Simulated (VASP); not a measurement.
# TiSb2 (I4/mcm) in VASP: a series of runs

The runs below take TiSb2 through single point, with PBEsol.

Program: VASP 6.6.1. These are calculated values, not measurements. Logs are shortened: lines on timing, memory, paths and dates and some standing lists are left out, and cuts for length are marked.

## (1) The cell of the first run

The structure is tetragonal, space group I4/mcm (No. 140). The conventional cell has a = 6.388 Å, b = 6.388 Å, c = 5.425 Å, α = 90.00°, β = 90.00°, γ = 90.00°. Within 3.6 Å of Ti (site symmetry 422) lie 2 Ti at 2.71 Å and 8 Sb at 2.77 Å. Sb (site symmetry m2m) has 4 Ti at 2.77 Å and 11 Sb at 2.77 to 3.42 Å within 3.7 Å.

## (2) Single point, PBEsol (18.45 Å³/atom)

The input, INCAR:

```
ALGO = Normal ; EDIFF = 1E-6
ENCUT = 520 ; GGA = PS
ISIF = 2 ; ISMEAR = 0
LASPH = T ; LCHARG = F
LREAL = F ; LWAVE = F
NBANDS = 31 ; NELM = 60
PREC = Accurate ; SIGMA = 0.1
```

The input, KPOINTS:

```
k-points
0
Gamma
  8 8 8
```

The input, POSCAR:

```
TiSb2
1.0
   -3.1940551837      3.1940551837      2.7123078484
    3.1940551837     -3.1940551837      2.7123078484
    3.1940551837      3.1940551837     -2.7123078484
Ti Sb
2 4
Direct
    0.2500000000      0.2500000000      0.0000000000
    0.7500000000      0.7500000000      0.0000000000
    0.6535714558      0.1535714558      0.8071429117
    0.1535714558      0.3464285442      0.5000000000
    0.3464285442      0.8464285442      0.1928570883
    0.8464285442      0.6535714558      0.5000000000
```

Potentials or basis: VASP PAW PBE potentials, release 64 (Ti_sv, Sb).

The run is started by

```
$ cat potpaw_PBE.64/Ti_sv/POTCAR potpaw_PBE.64/Sb/POTCAR > POTCAR
$ mpirun -np 1 vasp_std > vasp.out
```

OUTCAR:

```text
EDIFF = 1E-6
   ENCUT = 520
   GGA = PS
   ISIF = 2
   ISMEAR = 0
   LASPH = T
   LREAL = F
   NELM = 60
   PREC = Accurate

 ion  position               nearest neighbor table
   1  0.250  0.250  0.000-   2 2.71   2 2.71   5 2.77   3 2.77   3 2.77   5 2.77   6 2.77   6 2.77
                             4 2.77   4 2.77
   2  0.750  0.750  0.000-   1 2.71   1 2.71   5 2.77   3 2.77   3 2.77   5 2.77   4 2.77   4 2.77
                             6 2.77   6 2.77
   3  0.654  0.154  0.807-   1 2.77   2 2.77   1 2.77   2 2.77   5 2.77   5 3.22   5 3.22   4 3.35
                             6 3.35   6 3.35   4 3.35   4 3.42   6 3.42   6 3.42   4 3.42
   4  0.154  0.346  0.500-   2 2.77   2 2.77   1 2.77   1 2.77   6 2.77   6 3.22   6 3.22   3 3.35
                             5 3.35   3 3.35   5 3.35   3 3.42   5 3.42   5 3.42   3 3.42
   5  0.346  0.846  0.193-   1 2.77   2 2.77   1 2.77   2 2.77   3 2.77   3 3.22   3 3.22   6 3.35
                             4 3.35   6 3.35   4 3.35   6 3.42   4 3.42   6 3.42   4 3.42
   6  0.846  0.654  0.500-   1 2.77   1 2.77   2 2.77   2 2.77   4 2.77   4 3.22   4 3.22   3 3.35
                             5 3.35   3 3.35   5 3.35   3 3.42   5 3.42   3 3.42   5 3.42

  LATTYP: Found a body centered tetragonal cell.
 ALAT       =     6.3881103674
 C/A-ratio  =     0.8491737595

  Lattice vectors:

 A1 = (  -3.1940551837,   3.1940551837,   2.7123078484)
 A2 = (   3.1940551837,  -3.1940551837,   2.7123078484)
 A3 = (   3.1940551837,   3.1940551837,  -2.7123078484)

Analysis of symmetry for initial positions (statically):
=====================================================================
 Subroutine PRICEL returns:
 Original cell was already a primitive cell.

 Routine SETGRP: Setting up the symmetry group for a
 body centered tetragonal supercell.

 Subroutine GETGRP returns: Found 16 space group operations
 (whereof  8 operations were pure point group operations)
 out of a pool of 16 trial point group operations.

The static configuration has the point symmetry C_4h.
 The point group associated with its full space group is D_4h.

Analysis of symmetry for dynamics (positions and initial velocities):
=====================================================================
 Subroutine PRICEL returns:
 Original cell was already a primitive cell.

 Routine SETGRP: Setting up the symmetry group for a
 body centered tetragonal supercell.

 Subroutine GETGRP returns: Found 16 space group operations
 (whereof  8 operations were pure point group operations)
 out of a pool of 16 trial point group operations.

The dynamic configuration has the point symmetry C_4h.
 The point group associated with its full space group is D_4h.

 Subroutine INISYM returns: Found 16 space group operations
 (whereof  8 operations are pure point group operations),
 and found     1 'primitive' translations

----------------------------------------------------------------------------------------

                                     Primitive cell

  volume of cell :     110.6837

  direct lattice vectors                    reciprocal lattice vectors
    -3.194055184  3.194055184  2.712307848     0.000000000  0.156540814  0.184344856
     3.194055184 -3.194055184  2.712307848     0.156540814  0.000000000  0.184344856
     3.194055184  3.194055184 -2.712307848     0.156540814  0.156540814  0.000000000

  length of vectors
     5.268832024  5.268832024  5.268832024     0.241843033  0.241843033  0.221382143

  position of ions in fractional coordinates (direct lattice)
     0.250000000  0.250000000  0.000000000
     0.750000000  0.750000000  0.000000000
     0.653571456  0.153571456  0.807142912
     0.153571456  0.346428544  0.500000000
     0.346428544  0.846428544  0.192857088
     0.846428544  0.653571456  0.500000000

  ion indices of the primitive-cell ions
   primitive index   ion index
                 1           1
                 2           2
                 3           3
                 4           4
                 5           5
                 6           6

----------------------------------------------------------------------------------------

 KPOINTS: k-points

Automatic generation of k-mesh.
 Grid dimensions read from file:
 generate k-points for:    8    8    8

 Generating k-lattice:

  Cartesian coordinates                     Fractional coordinates (reciprocal lattice)
     0.000000000  0.019567602  0.023043107     0.125000000  0.000000000  0.000000000
     0.019567602  0.000000000  0.023043107     0.000000000  0.125000000  0.000000000
     0.019567602  0.019567602  0.000000000     0.000000000  0.000000000  0.125000000

  Length of vectors
     0.030230379  0.030230379  0.027672768

  Shift w.r.t. Gamma in fractional coordinates (k-lattice)
     0.000000000  0.000000000  0.000000000

 Subroutine IBZKPT returns following result:
 ===========================================

 Found     59 irreducible k-points:

 Following reciprocal coordinates:
            Coordinates               Weight
  0.000000  0.000000  0.000000      1.000000
  0.125000  0.000000  0.000000      8.000000
  0.250000  0.000000  0.000000      8.000000
  0.375000  0.000000  0.000000      8.000000
  0.500000  0.000000  0.000000      4.000000
  0.125000  0.125000  0.000000      8.000000
[... 16 lines left out ...]
  0.250000  0.125000  0.125000     16.000000
  0.375000  0.125000  0.125000      8.000000
 [... further k-points ...]
   k-points           NKPTS =     59   k-points in BZ     NKDIM =     59   number of bands    NBANDS=     31
   number of dos      NEDOS =    301   number of ions     NIONS =      6
   total plane-waves  NPLWV =  64000
   dimension x,y,z NGX =    40 NGY =   40 NGZ =   40
   dimension x,y,z NGXF=    80 NGYF=   80 NGZF=   80
   ions per type =               2   4
   NGX,Y,Z   is equivalent  to a cutoff of  12.62, 12.62, 12.62 a.u.
   NGXF,Y,Z  is equivalent  to a cutoff of  25.24, 25.24, 25.24 a.u.
 SYSTEM =  unknown system
   PREC   = accura    normal or accurate (medium, high low for compatibility)
   ISTART =      0    job   : 0-new  1-cont  2-samecut
   ICHARG =      2    charge: 1-file 2-atom 10-const
   ISPIN  =      1    spin polarized calculation?
   LNONCOLLINEAR =      F non collinear calculations
   LSORBIT =      F    spin-orbit coupling
[... 10 lines left out ...]
   ISYM   =      2    0-nonsym 1-usesym 2-fastsym
   POTIM  = 0.5000    time-step for ionic-motion
   TEBEG  =    0.0;   TEEND  =   0.0 temperature during run
   PSTRESS=    0.0 pullay stress
   NELECT =      44.0000    total number of electrons
   NUPDOWN=      -1.0000    fix difference up-down
   EMIN   =  10.00;   EMAX   =-10.00  energy-range for DOS
   EFERMI =   0.00;   METHOD = LEGACY
   ISMEAR =     0;   SIGMA  =   0.10  broadening in eV -4-tet -1-fermi 0-gaus
   EFERMI_NEDOS =   21; number of points for ismear=-14 and -15
   IALGO  =     38    algorithm
   IMIX   =      4    mixing-type and parameters
     AMIX     =   0.40;   BMIX     =  1.00
     AMIX_MAG =   1.60;   BMIX_MAG =  1.00
  volume/ion in A,a.u.               =      18.45       124.49
  Fermi-wavevector in a.u.,A,eV,Ry     =   1.203736  2.274731 19.714563  1.448980
  Thomas-Fermi vector in A             =   2.339481
   LORBIT       =      0    0 simple, 1 ext, 2 COOP (PROOUT), +10 PAW based schemes
   GGA     = PS    functional components
   LHFCALC =     F    Hartree Fock is set to
   AEXX    =    0.0000 exact exchange contribution
   IVDW    =     0    specifies the selected vdW correction
   LEPSILON=     F    determine dielectric tensor
   LRPA    =     F    only Hartree local field effects (RPA)
 non-spin polarized calculation
 Gauss-broadening in eV      SIGMA  =   0.10
  energy-cutoff  :      520.00
  volume of cell :      110.68
 maximum number of plane-waves:      2999
   NGX = 19   NGY = 19   NGZ = 19

 number of electron      44.0000007 magnetization

 Free energy of the ion-electron system (eV)
  ---------------------------------------------------
  ext. energy  EPLUGINS =         0.00000000
  ---------------------------------------------------
  free energy    TOTEN  =       -37.01828138 eV

  energy without entropy =      -37.01083610  energy(sigma->0) =      -37.01455874

 E-fermi :  11.8110     XC(G=0): -11.7934

 val. band max:       11.7640781756   @ k =   0.2500   0.2500   0.2500
 cond. band min:      11.8234735192   @ k =   0.2500   0.2500   0.1250
 fundamental gap:      0.0593953435
 Fermi energy:        11.8110288856

 k-point     1 :       0.0000    0.0000    0.0000
  band No.  band energies     occupation
      1     -44.6297      2.00000
      2     -44.5336      2.00000
      3     -21.3237      2.00000
      4     -21.1171      2.00000
      5     -21.1171      2.00000
      6     -21.0277      2.00000
[... 23 lines left out ...]
     30      14.7976      0.00000
     31      15.6544      0.00000

 k-point     2 :       0.1250    0.0000    0.0000
  band No.  band energies     occupation
      1     -44.6261      2.00000
      2     -44.5373      2.00000
      3     -21.2981      2.00000
      4     -21.1139      2.00000
      5     -21.1139      2.00000
      6     -21.0313      2.00000
[... 23 lines left out ...]
     30      14.7277      0.00000
     31      15.5000      0.00000

 k-point     3 :       0.2500    0.0000    0.0000
  band No.  band energies     occupation
      1     -44.6158      2.00000
      2     -44.5479      2.00000
      3     -21.2246      2.00000
      4     -21.1047      2.00000
      5     -21.1046      2.00000
      6     -21.0414      2.00000
[... 23 lines left out ...]
     30      14.8790      0.00000
     31      14.9334      0.00000

 k-point     4 :       0.3750    0.0000    0.0000
  band No.  band energies     occupation
      1     -44.6003      2.00000
      2     -44.5636      2.00000
      3     -21.1136      2.00000
      4     -21.0906      2.00000
      5     -21.0905      2.00000
      6     -21.0564      2.00000
[... 23 lines left out ...]
     30      14.5040      0.00000
     31      15.2141      0.00000

 k-point     5 :       0.5000    0.0000    0.0000
  band No.  band energies     occupation
      1     -44.5820      2.00000
      2     -44.5820      2.00000
      3     -21.0737      2.00000
      4     -21.0737      2.00000
      5     -21.0735      2.00000
      6     -21.0735      2.00000
[... 23 lines left out ...]
     30      14.6788      0.00000
     31      15.3174      0.00000
[... 542 lines left out ...]
     30      15.1459      0.00000
     31      16.0201      0.00000

 k-point    22 :       0.1250    0.1250    0.1250
  band No.  band energies     occupation
      1     -44.6157      2.00000
      2     -44.5479      2.00000
      3     -21.2249      2.00000
      4     -21.1084      2.00000
      5     -21.1030      2.00000
      6     -21.0431      2.00000
[... 23 lines left out ...]
     30      14.8856      0.00000
     31      15.1702      0.00000

 k-point    23 :       0.2500    0.1250    0.1250
  band No.  band energies     occupation
      1     -44.6003      2.00000
      2     -44.5636      2.00000
      3     -21.1137      2.00000
      4     -21.0946      2.00000
      5     -21.0877      2.00000
      6     -21.0592      2.00000
[... 23 lines left out ...]
     30      14.8133      0.00000
     31      15.0347      0.00000

 k-point    24 :       0.3750    0.1250    0.1250
  band No.  band energies     occupation
      1     -44.5820      2.00000
      2     -44.5820      2.00000
      3     -21.0773      2.00000
      4     -21.0773      2.00000
      5     -21.0700      2.00000
      6     -21.0700      2.00000
[... 23 lines left out ...]
     30      14.6119      0.00000
     31      15.1658      0.00000

 [... further k-points ...]

------------------------ aborting loop because EDIFF is reached ----------------------------------------

  FORCE on cell =-STRESS in cart. coord.  units (eV):
  Direction    XX          YY          ZZ          XY          YZ          ZX
  --------------------------------------------------------------------------------------
  -------------------------------------------------------------------------------------
  Total       11.8532181     11.8532181     11.6707466      0.0000000     -0.0000000      0.0000000
  in kB      171.5785739    171.5785739    168.9372491      0.0000000     -0.0000000      0.0000000
  external PRESSURE =     170.6981323 kB  Pullay stress =       0.0000000 kB

 VOLUME and BASIS-vectors are now :
 -----------------------------------------------------------------------------
  energy-cutoff  :      520.00
  volume of cell :      110.68
      direct lattice vectors                 reciprocal lattice vectors
    -3.194055184  3.194055184  2.712307848     0.000000000  0.156540814  0.184344856
     3.194055184 -3.194055184  2.712307848     0.156540814  0.000000000  0.184344856
     3.194055184  3.194055184 -2.712307848     0.156540814  0.156540814  0.000000000

 POSITION                                       TOTAL-FORCE (eV/Angst)
 -----------------------------------------------------------------------------------
      0.00000      0.00000      1.35615        -0.000000      0.000000     -0.000000
      0.00000      0.00000      4.06846        -0.000000      0.000000     -0.000000
      0.98103      4.17509     -0.00000         0.034157      0.034157      0.000000
      2.21302      0.98103      0.00000        -0.034157      0.034157      0.000000
      2.21302     -0.98103      2.71231        -0.034157     -0.034157     -0.000000
      0.98103      2.21302      2.71231         0.034157     -0.034157     -0.000000
 -----------------------------------------------------------------------------------
    total drift:                               -0.000000     -0.000000      0.000000

  FREE ENERGIE OF THE ION-ELECTRON SYSTEM (eV)
  ---------------------------------------------------
  free  energy   TOTEN  =       -37.0182813759 eV

  energy  without entropy=      -37.0108361045  energy(sigma->0) =      -37.01455874
```

It took 3.6 min on 1 thread of AMD EPYC 9R45 (Zen 5), shared host; peak memory 0.31 GiB.

What came out:

| Property | Result |
| --- | --- |
| Free energy | -37.0183 eV |
| Pressure | 17.1 GPa |
| Largest force | 0.048 eV/Å |
| Band gap on the k mesh | zero (bands 22 and 23 overlap by 0.69 eV) |

Forces on the atoms (eV/Å):
```
Ti   0.000  0.000  0.000
Ti   0.000  0.000  0.000
Sb   0.034  0.034  0.000
Sb  -0.034  0.034  0.000
Sb  -0.034 -0.034  0.000
Sb   0.034 -0.034  0.000
```

Caveat: the cell stands under pressure; the PAW data sets were made with another functional, which shifts forces and pressure a little; spin-orbit coupling is left out, which moves the levels of the heavy elements.

## (3) Single point, PBEsol (19.08 Å³/atom)

This run uses another cell than the first one, of 19.08 Å³/atom.

The input, INCAR:

```
SYSTEM = TiSb2
PREC = Accurate
ENCUT = 520
EDIFF = 1E-6
ISMEAR = 0
SIGMA = 0.1
LREAL = .False.
LASPH = .True.
NELM = 60
ALGO = Normal
ISIF = 2
LWAVE = .False.
LCHARG = .True.
GGA = PS
LELF = .True.
LVHAR = .True.
NBANDS = 31
```

The input, KPOINTS:

```
Automatic mesh
0
Gamma
  8 8 8
  0 0 0
```

The input, POSCAR:

```
TiSb2
1.0
   -3.2259800026      3.2259800026      2.7495346008
    3.2259800026     -3.2259800026      2.7495346008
    3.2259800026      3.2259800026     -2.7495346008
Ti Sb
2 4
Direct
    0.2500000000      0.2500000000      0.0000000000
    0.7500000000      0.7500000000      0.0000000000
    0.6534091466      0.1534091466      0.8068182932
    0.1534091466      0.3465908534      0.5000000000
    0.3465908534      0.8465908534      0.1931817068
    0.8465908534      0.6534091466      0.5000000000
```

Potentials or basis: VASP PAW PBE potentials, release 64 (Ti_sv, Sb).

The run is started by

```
$ cat potpaw_PBE.64/Ti_sv/POTCAR potpaw_PBE.64/Sb/POTCAR > POTCAR
$ mpirun -np 1 vasp_std > vasp.out
```

It took 4.8 min on 1 thread of AMD EPYC 9R45 (Zen 5), shared host; peak memory 0.32 GiB.

It converged, with:

* Free energy: -37.3554 eV
* Pressure: 11.7 GPa
* Largest force: 0.041 eV/Å
* Band gap on the k mesh: zero (bands 22 and 23 overlap by 0.66 eV)

Forces on the atoms (eV/Å):
```
Ti   0.000  0.000  0.000
Ti   0.000  0.000  0.000
Sb   0.029  0.029  0.000
Sb  -0.029  0.029  0.000
Sb  -0.029 -0.029  0.000
Sb   0.029 -0.029  0.000
```

Stress tensor (GPa, compression positive):
```
11.80  0.00  0.00
 0.00 11.80  0.00
 0.00  0.00 11.55
```

Levels at points of the mesh, in eV from the Fermi level:
```tsv
k point	band 18	band 19	band 20	band 21	band 22	band 23	band 24	band 25	band 26	band 27
(0.00, 0.00, 0.00)	-3.46	-3.46	-2.50	-2.00	-1.10	0.39	0.85	1.73	1.73	2.09
(0.50, 0.00, 0.00)	-2.13	-1.38	-1.38	-0.64	-0.64	0.53	0.53	1.07	1.07	2.15
(0.50, 0.50, 0.00)	-3.02	-2.70	-2.05	-0.94	-0.83	0.49	0.72	1.29	2.15	2.35
(0.50, 0.50, 0.50)	-2.39	-0.74	-0.66	-0.55	0.63	0.63	0.68	0.81	2.19	2.19
```

Caveat: the cell stands under pressure; the PAW data sets were made with another functional, which shifts forces and pressure a little; spin-orbit coupling is left out, which moves the levels of the heavy elements.

## (4) Single point, PBEsol (19.71 Å³/atom)

This run uses another cell than the first one, of 19.71 Å³/atom.

The input, INCAR:

```
  PREC = Accurate
  ENCUT = 520
  EDIFF = 1E-6
  ISMEAR = 0
  SIGMA = 0.1
  LREAL = False
  LASPH = True
  NELM = 100
  ALGO = Normal
  ISIF = 2
  LWAVE = False
  LCHARG = False
  GGA = PS
  NBANDS = 31
```

The input, KPOINTS:

```
Automatic mesh
0
Gamma
  8 8 8
```

The input, POSCAR:

```
TiSb2
1.0
   -3.2570890591      3.2570890591      2.7861835580
    3.2570890591     -3.2570890591      2.7861835580
    3.2570890591      3.2570890591     -2.7861835580
Ti Sb
2 4
Direct
    0.2500000000      0.2500000000      0.0000000000
    0.7500000000      0.7500000000      0.0000000000
    0.6532565508      0.1532565508      0.8065131017
    0.1532565508      0.3467434492      0.5000000000
    0.3467434492      0.8467434492      0.1934868983
    0.8467434492      0.6532565508      0.5000000000
```

The run is started by

```
$ cat potpaw_PBE.64/Ti_sv/POTCAR potpaw_PBE.64/Sb/POTCAR > POTCAR
$ mpirun -np 1 vasp_std > vasp.out
```

It took 4.2 min on 1 thread of AMD EPYC 9R45 (Zen 5), shared host; peak memory 0.31 GiB.

It converged, with:

| Property | Result |
| --- | --- |
| Free energy | -37.5766 eV |
| Pressure | 7.2 GPa |
| Largest force | 0.033 eV/Å |
| Band gap on the k mesh | zero (bands 22 and 23 overlap by 0.62 eV) |

Forces in eV/Å, atoms in the order of the input:
```
Ti   0.000  0.000  0.000
Ti   0.000  0.000  0.000
Sb   0.023  0.023  0.000
Sb  -0.023  0.023  0.000
Sb  -0.023 -0.023  0.000
Sb   0.023 -0.023  0.000
```

Stress tensor (GPa, compression positive):
```
7.27 0.00 0.00
0.00 7.27 0.00
0.00 0.00 7.03
```

Levels at points of the mesh, in eV from the Fermi level:
```
           k point  band 18  band 19  band 20  band 21  band 22  band 23  band 24  band 25  band 26  band 27
(0.00, 0.00, 0.00)    -3.34    -3.34    -2.50    -1.90    -1.04     0.38     0.83     1.63     1.63     2.02
(0.50, 0.00, 0.00)    -2.09    -1.34    -1.34    -0.63    -0.63     0.52     0.52     1.04     1.04     2.05
(0.50, 0.50, 0.00)    -2.91    -2.64    -2.02    -0.88    -0.78     0.42     0.71     1.22     2.05     2.23
(0.50, 0.50, 0.50)    -2.29    -0.69    -0.61    -0.60     0.61     0.61     0.67     0.80     2.12     2.12
```

Caveat: the cell stands under pressure; the PAW data sets were made with another functional, which shifts forces and pressure a little; spin-orbit coupling is left out, which moves the levels of the heavy elements.

## (5) The runs side by side

```tsv
cell	gap on the mesh (eV)	pressure (GPa)	largest force (eV/Å)
a = 5.269 Å, angles 105.4, 105.4, 118.0°, 6 atoms	none	17.1	0.05
a = 5.327 Å, angles 105.5, 105.5, 117.8°, 6 atoms	none	11.7	0.04
a = 5.383 Å, angles 105.5, 105.5, 117.7°, 6 atoms	none	7.2	0.03
```

Alike in all rows: task single point; level PBEsol; potentials or basis VASP PAW PBE potentials, release 64 (Ti_sv, Sb); no spin polarisation; k mesh 8 × 8 × 8; cutoff (eV) 520; smearing gaussian 0.1 eV.

Caveats: the cell stands under pressure; the PAW data sets were made with another functional, which shifts forces and pressure a little; spin-orbit coupling is left out, which moves the levels of the heavy elements.

Absolute energies hang on the potentials; compare differences alone.
